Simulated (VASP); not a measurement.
# Sn11GeO24 (a cell with a defect) (Cassiterite) in VASP: a series of runs, part 2 of 2

VASP 6.6.1.

### 3 Single point, PBE

This run's cell holds other atoms than the first one's.

INCAR

```
SYSTEM = Sn12PO23
PREC = Accurate
ENCUT = 520
EDIFF = 1E-7
ISMEAR = -1
SIGMA = 0.01
LREAL = Auto
LASPH = .True.
NELM = 100
ALGO = Fast
ISIF = 2
LWAVE = .False.
LCHARG = .False.
GGA = PE
NBANDS = 180
NELECT = 312.0
```

KPOINTS

```
regular mesh
0
Gamma
  3 3 2
  0 0 0
```

POSCAR

```
Sn12PO23
1.0
    4.7380000000      4.7380000000      0.0000000000
   -4.7380000000      4.7380000000      0.0000000000
    0.0000000000      0.0000000000      9.5595000000
Sn P O
12 1 23
Direct
    0.0000000000      0.0000000000      0.0000000000
    0.0000000000      0.0000000000      0.3333333333
    0.0000000000      0.0000000000      0.6666666667
    0.5000000000      0.5000000000      0.0000000000
    0.5000000000      0.5000000000      0.3333333333
    0.5000000000      0.5000000000      0.6666666667
    0.5000000000      0.0000000000      0.1666666667
    0.5000000000      0.0000000000      0.5000000000
    0.5000000000      0.0000000000      0.8333333333
    0.0000000000      0.5000000000      0.1666666667
    0.0000000000      0.5000000000      0.5000000000
    0.0000000000      0.5000000000      0.8333333333
    0.3071000000      0.0000000000      0.0000000000
    0.3071000000      0.0000000000      0.3333333333
    0.3071000000      0.0000000000      0.6666666667
    0.8071000000      0.5000000000      0.0000000000
    0.8071000000      0.5000000000      0.3333333333
    0.8071000000      0.5000000000      0.6666666667
    0.5000000000      0.3071000000      0.1666666667
    0.5000000000      0.3071000000      0.5000000000
    0.5000000000      0.3071000000      0.8333333333
    0.0000000000      0.8071000000      0.1666666667
    0.0000000000      0.8071000000      0.5000000000
    0.0000000000      0.8071000000      0.8333333333
    0.6929000000      0.0000000000      0.0000000000
    0.6929000000      0.0000000000      0.3333333333
    0.6929000000      0.0000000000      0.6666666667
    0.1929000000      0.5000000000      0.0000000000
    0.1929000000      0.5000000000      0.3333333333
    0.1929000000      0.5000000000      0.6666666667
    0.5000000000      0.6929000000      0.1666666667
    0.5000000000      0.6929000000      0.5000000000
    0.5000000000      0.6929000000      0.8333333333
    0.0000000000      0.1929000000      0.1666666667
    0.0000000000      0.1929000000      0.5000000000
    0.0000000000      0.1929000000      0.8333333333
```

Potentials or basis: VASP PAW PBE potentials, release 64 (Sn_d, P, O).

The run is started by

```
cat potpaw_PBE.64/Sn_d/POTCAR potpaw_PBE.64/P/POTCAR potpaw_PBE.64/O/POTCAR > POTCAR
mpirun -np 1 vasp_std > vasp.out
```

OUTCAR:

```text
SYSTEM = Sn12PO23
   PREC = Accurate
   ENCUT = 520
   EDIFF = 1E-7
   ISMEAR = -1
   LREAL = Auto
   LASPH = .True.
   NELM = 100
   ISIF = 2
   GGA = PE
   NELECT = 312.0

 ion  position               nearest neighbor table
   1  0.000  0.000  0.000-  22 2.05  24 2.05  34 2.05  36 2.05  13 2.06  25 2.06   2 3.19   3 3.19
                            10 3.71  12 3.71   7 3.71   9 3.71  10 3.71  12 3.71   7 3.71   9 3.71
   2  0.000  0.000  0.333-  22 2.05  34 2.05  23 2.05  35 2.05  14 2.06  26 2.06   1 3.19   3 3.19
                             7 3.71  10 3.71  10 3.71   7 3.71   8 3.71  11 3.71  11 3.71   8 3.71
   3  0.000  0.000  0.667-  24 2.05  36 2.05  35 2.05  23 2.05  15 2.06  27 2.06   1 3.19   2 3.19
                             9 3.71  12 3.71  12 3.71   9 3.71  11 3.71  11 3.71   8 3.71   8 3.71
   4  0.500  0.500  0.000-  19 2.05  21 2.05  31 2.05  33 2.05  16 2.06  28 2.06   5 3.19   6 3.19
                            10 3.71  12 3.71   7 3.71   9 3.71   7 3.71   9 3.71  10 3.71  12 3.71
   5  0.500  0.500  0.333-  19 2.05  31 2.05  20 2.05  32 2.05  17 2.06  29 2.06   4 3.19   6 3.19
                             7 3.71  10 3.71   7 3.71  10 3.71   8 3.71   8 3.71  11 3.71  11 3.71
   6  0.500  0.500  0.667-  21 2.05  33 2.05  32 2.05  20 2.05  18 2.06  30 2.06   4 3.19   5 3.19
                             9 3.71  12 3.71   9 3.71  12 3.71   8 3.71  11 3.71  11 3.71   8 3.71
   7  0.500  0.000  0.167-  14 2.05  26 2.05  25 2.05  13 2.05  19 2.06  31 2.06   8 3.19   9 3.19
[... 1649 lines left out ...]
------------------------ aborting loop because EDIFF is reached ----------------------------------------

  FORCE on cell =-STRESS in cart. coord.  units (eV):
  Direction    XX          YY          ZZ          XY          YZ          ZX
  --------------------------------------------------------------------------------------
  -------------------------------------------------------------------------------------
  Total       69.5270714     69.5270714     86.1111051     14.4522709      0.0000000      0.0000000
  in kB      259.5429480    259.5429480    321.4507617     53.9499926      0.0000000      0.0000000
  external PRESSURE =     280.1788859 kB  Pullay stress =       0.0000000 kB

 VOLUME and BASIS-vectors are now :
 -----------------------------------------------------------------------------
  energy-cutoff  :      520.00
  volume of cell :      429.20
      direct lattice vectors                 reciprocal lattice vectors
     4.738000000  4.738000000  0.000000000     0.105529759  0.105529759  0.000000000
    -4.738000000  4.738000000  0.000000000    -0.105529759  0.105529759  0.000000000
     0.000000000  0.000000000  9.559500000     0.000000000  0.000000000  0.104607982

 POSITION                                       TOTAL-FORCE (eV/Angst)
 -----------------------------------------------------------------------------------
      0.00000      0.00000      0.00000        -5.790837     -5.790837     -0.000000
      0.00000      0.00000      3.18650         0.138491      0.138491     -0.375490
      0.00000      0.00000      6.37300         0.138491      0.138491      0.375490
      0.00000      4.73800      0.00000        -0.044997     -0.044997     -0.000000
      0.00000      4.73800      3.18650         0.051727      0.051727     -0.506540
      0.00000      4.73800      6.37300         0.051727      0.051727      0.506540
[... 28 lines left out ...]
     -0.91396      0.91396      4.77975        -0.268274      0.199936     -0.000000
     -0.91396      0.91396      7.96625        -1.073240      0.390396     -1.035087
 -----------------------------------------------------------------------------------
    total drift:                                0.004852      0.004852      0.000001

  FREE ENERGIE OF THE ION-ELECTRON SYSTEM (eV)
  ---------------------------------------------------
  free  energy   TOTEN  =      -204.6093927357 eV

  energy  without entropy=     -204.6077771600  energy(sigma->0) =     -204.60858495
```

OSZICAR:

```text
N       E                     dE             d eps       ncg     rms          rms(c)
DAV:   1     0.667445404952E+04    0.66745E+04   -0.12307E+05  2976   0.278E+03
DAV:   2     0.149515738256E+04   -0.51793E+04   -0.49854E+04  2880   0.889E+02
[... 11 lines left out ...]
RMM:  14    -0.204609367417E+03   -0.15212E-03   -0.15830E-03  4603   0.936E-02    0.200E-02
RMM:  15    -0.204609390748E+03   -0.23331E-04   -0.26649E-04  4821   0.338E-02    0.114E-02
RMM:  16    -0.204609394176E+03   -0.34286E-05   -0.21816E-05  4195   0.132E-02    0.832E-03
RMM:  17    -0.204609392682E+03    0.14944E-05   -0.13630E-05  4193   0.995E-03    0.253E-03
RMM:  18    -0.204609392823E+03   -0.14095E-06   -0.27308E-06  3727   0.471E-03    0.205E-03
RMM:  19    -0.204609392736E+03    0.87304E-07   -0.74330E-07  3470   0.229E-03
   1 F= -.20460939E+03 E0= -.20460858E+03  d E =-.161558E-02
```

stdout:

```text
POSCAR found type information on POSCAR SnP O
 POSCAR found :  3 types and      36 ions
 scaLAPACK will be used
 LDA part: xc-table for (Slater+PW92), standard interpolation
 POSCAR, INCAR and KPOINTS ok, starting setup
 FFT: planning ... GRIDC
 FFT: planning ... GRID_SOFT
 FFT: planning ... GRID
 WAVECAR not read
 entering main loop
 the old and the new charge density differ
 old charge density:   311.00000 new  312.00001
    0.397E+01
```

Wall time 8.4 min (1 thread of Intel Xeon 6975P-C (Granite Rapids), shared host); peak memory 0.66 GiB.

Results:

```yaml
Free_energy: -204.6094 eV
Largest_force: 8.189 eV/Å
Band_gap_on_the_k_mesh: none (metal or under the smearing width)
```

Forces on the atoms (eV/Å):
```
Sn  -5.791 -5.791  0.000
Sn   0.138  0.138 -0.375
Sn   0.138  0.138  0.375
Sn  -0.045 -0.045  0.000
Sn   0.052  0.052 -0.507
Sn   0.052  0.052  0.507
Sn   3.300  3.300  5.928
Sn  -0.274 -0.274  0.000
Sn   3.300  3.300 -5.928
Sn  -0.027 -0.027 -0.079
Sn  -0.029 -0.029  0.000
Sn  -0.027 -0.027  0.079
P   -2.272 -2.272  0.000
O   -0.301 -0.301  0.989
O   -0.301 -0.301 -0.989
O   -0.177 -0.177  0.000
O   -0.155 -0.155  0.241
O   -0.155 -0.155 -0.241
O   -0.222  0.763  0.670
O    0.212 -0.185  0.000
O   -0.222  0.763 -0.670
O    0.390 -1.073  1.035
O    0.200 -0.268  0.000
O    0.390 -1.073 -1.035
O    2.024  2.024  0.000
O    0.157  0.157  0.046
O    0.157  0.157 -0.046
O    0.145  0.145  0.000
O    0.206  0.206  0.165
O    0.206  0.206 -0.165
O    0.763 -0.222  0.670
O   -0.185  0.212  0.000
O    0.763 -0.222 -0.670
O   -1.073  0.390  1.035
O   -0.268  0.200  0.000
O   -1.073  0.390 -1.035
```

Levels at points of the mesh, in eV from the Fermi level:
| k point | band 153 | band 154 | band 155 | band 156 | band 157 | band 158 | band 159 | band 160 |
| --- | --- | --- | --- | --- | --- | --- | --- | --- |
| (0.00, 0.00, 0.00) | -1.95 | -1.70 | -1.65 | -0.16 | -0.01 | 2.94 | 3.01 | 3.02 |
| (0.00, 0.00, 0.50) | -2.13 | -1.86 | -1.67 | 0.01 | 1.07 | 1.39 | 2.99 | 3.03 |

Caveat: the cell carries a net charge on a neutralising background, which shifts energy and pressure; the cell is charged against a uniform background, so pressure and absolute levels hang on convention; the pressure on the cell as given is tens of GPa.
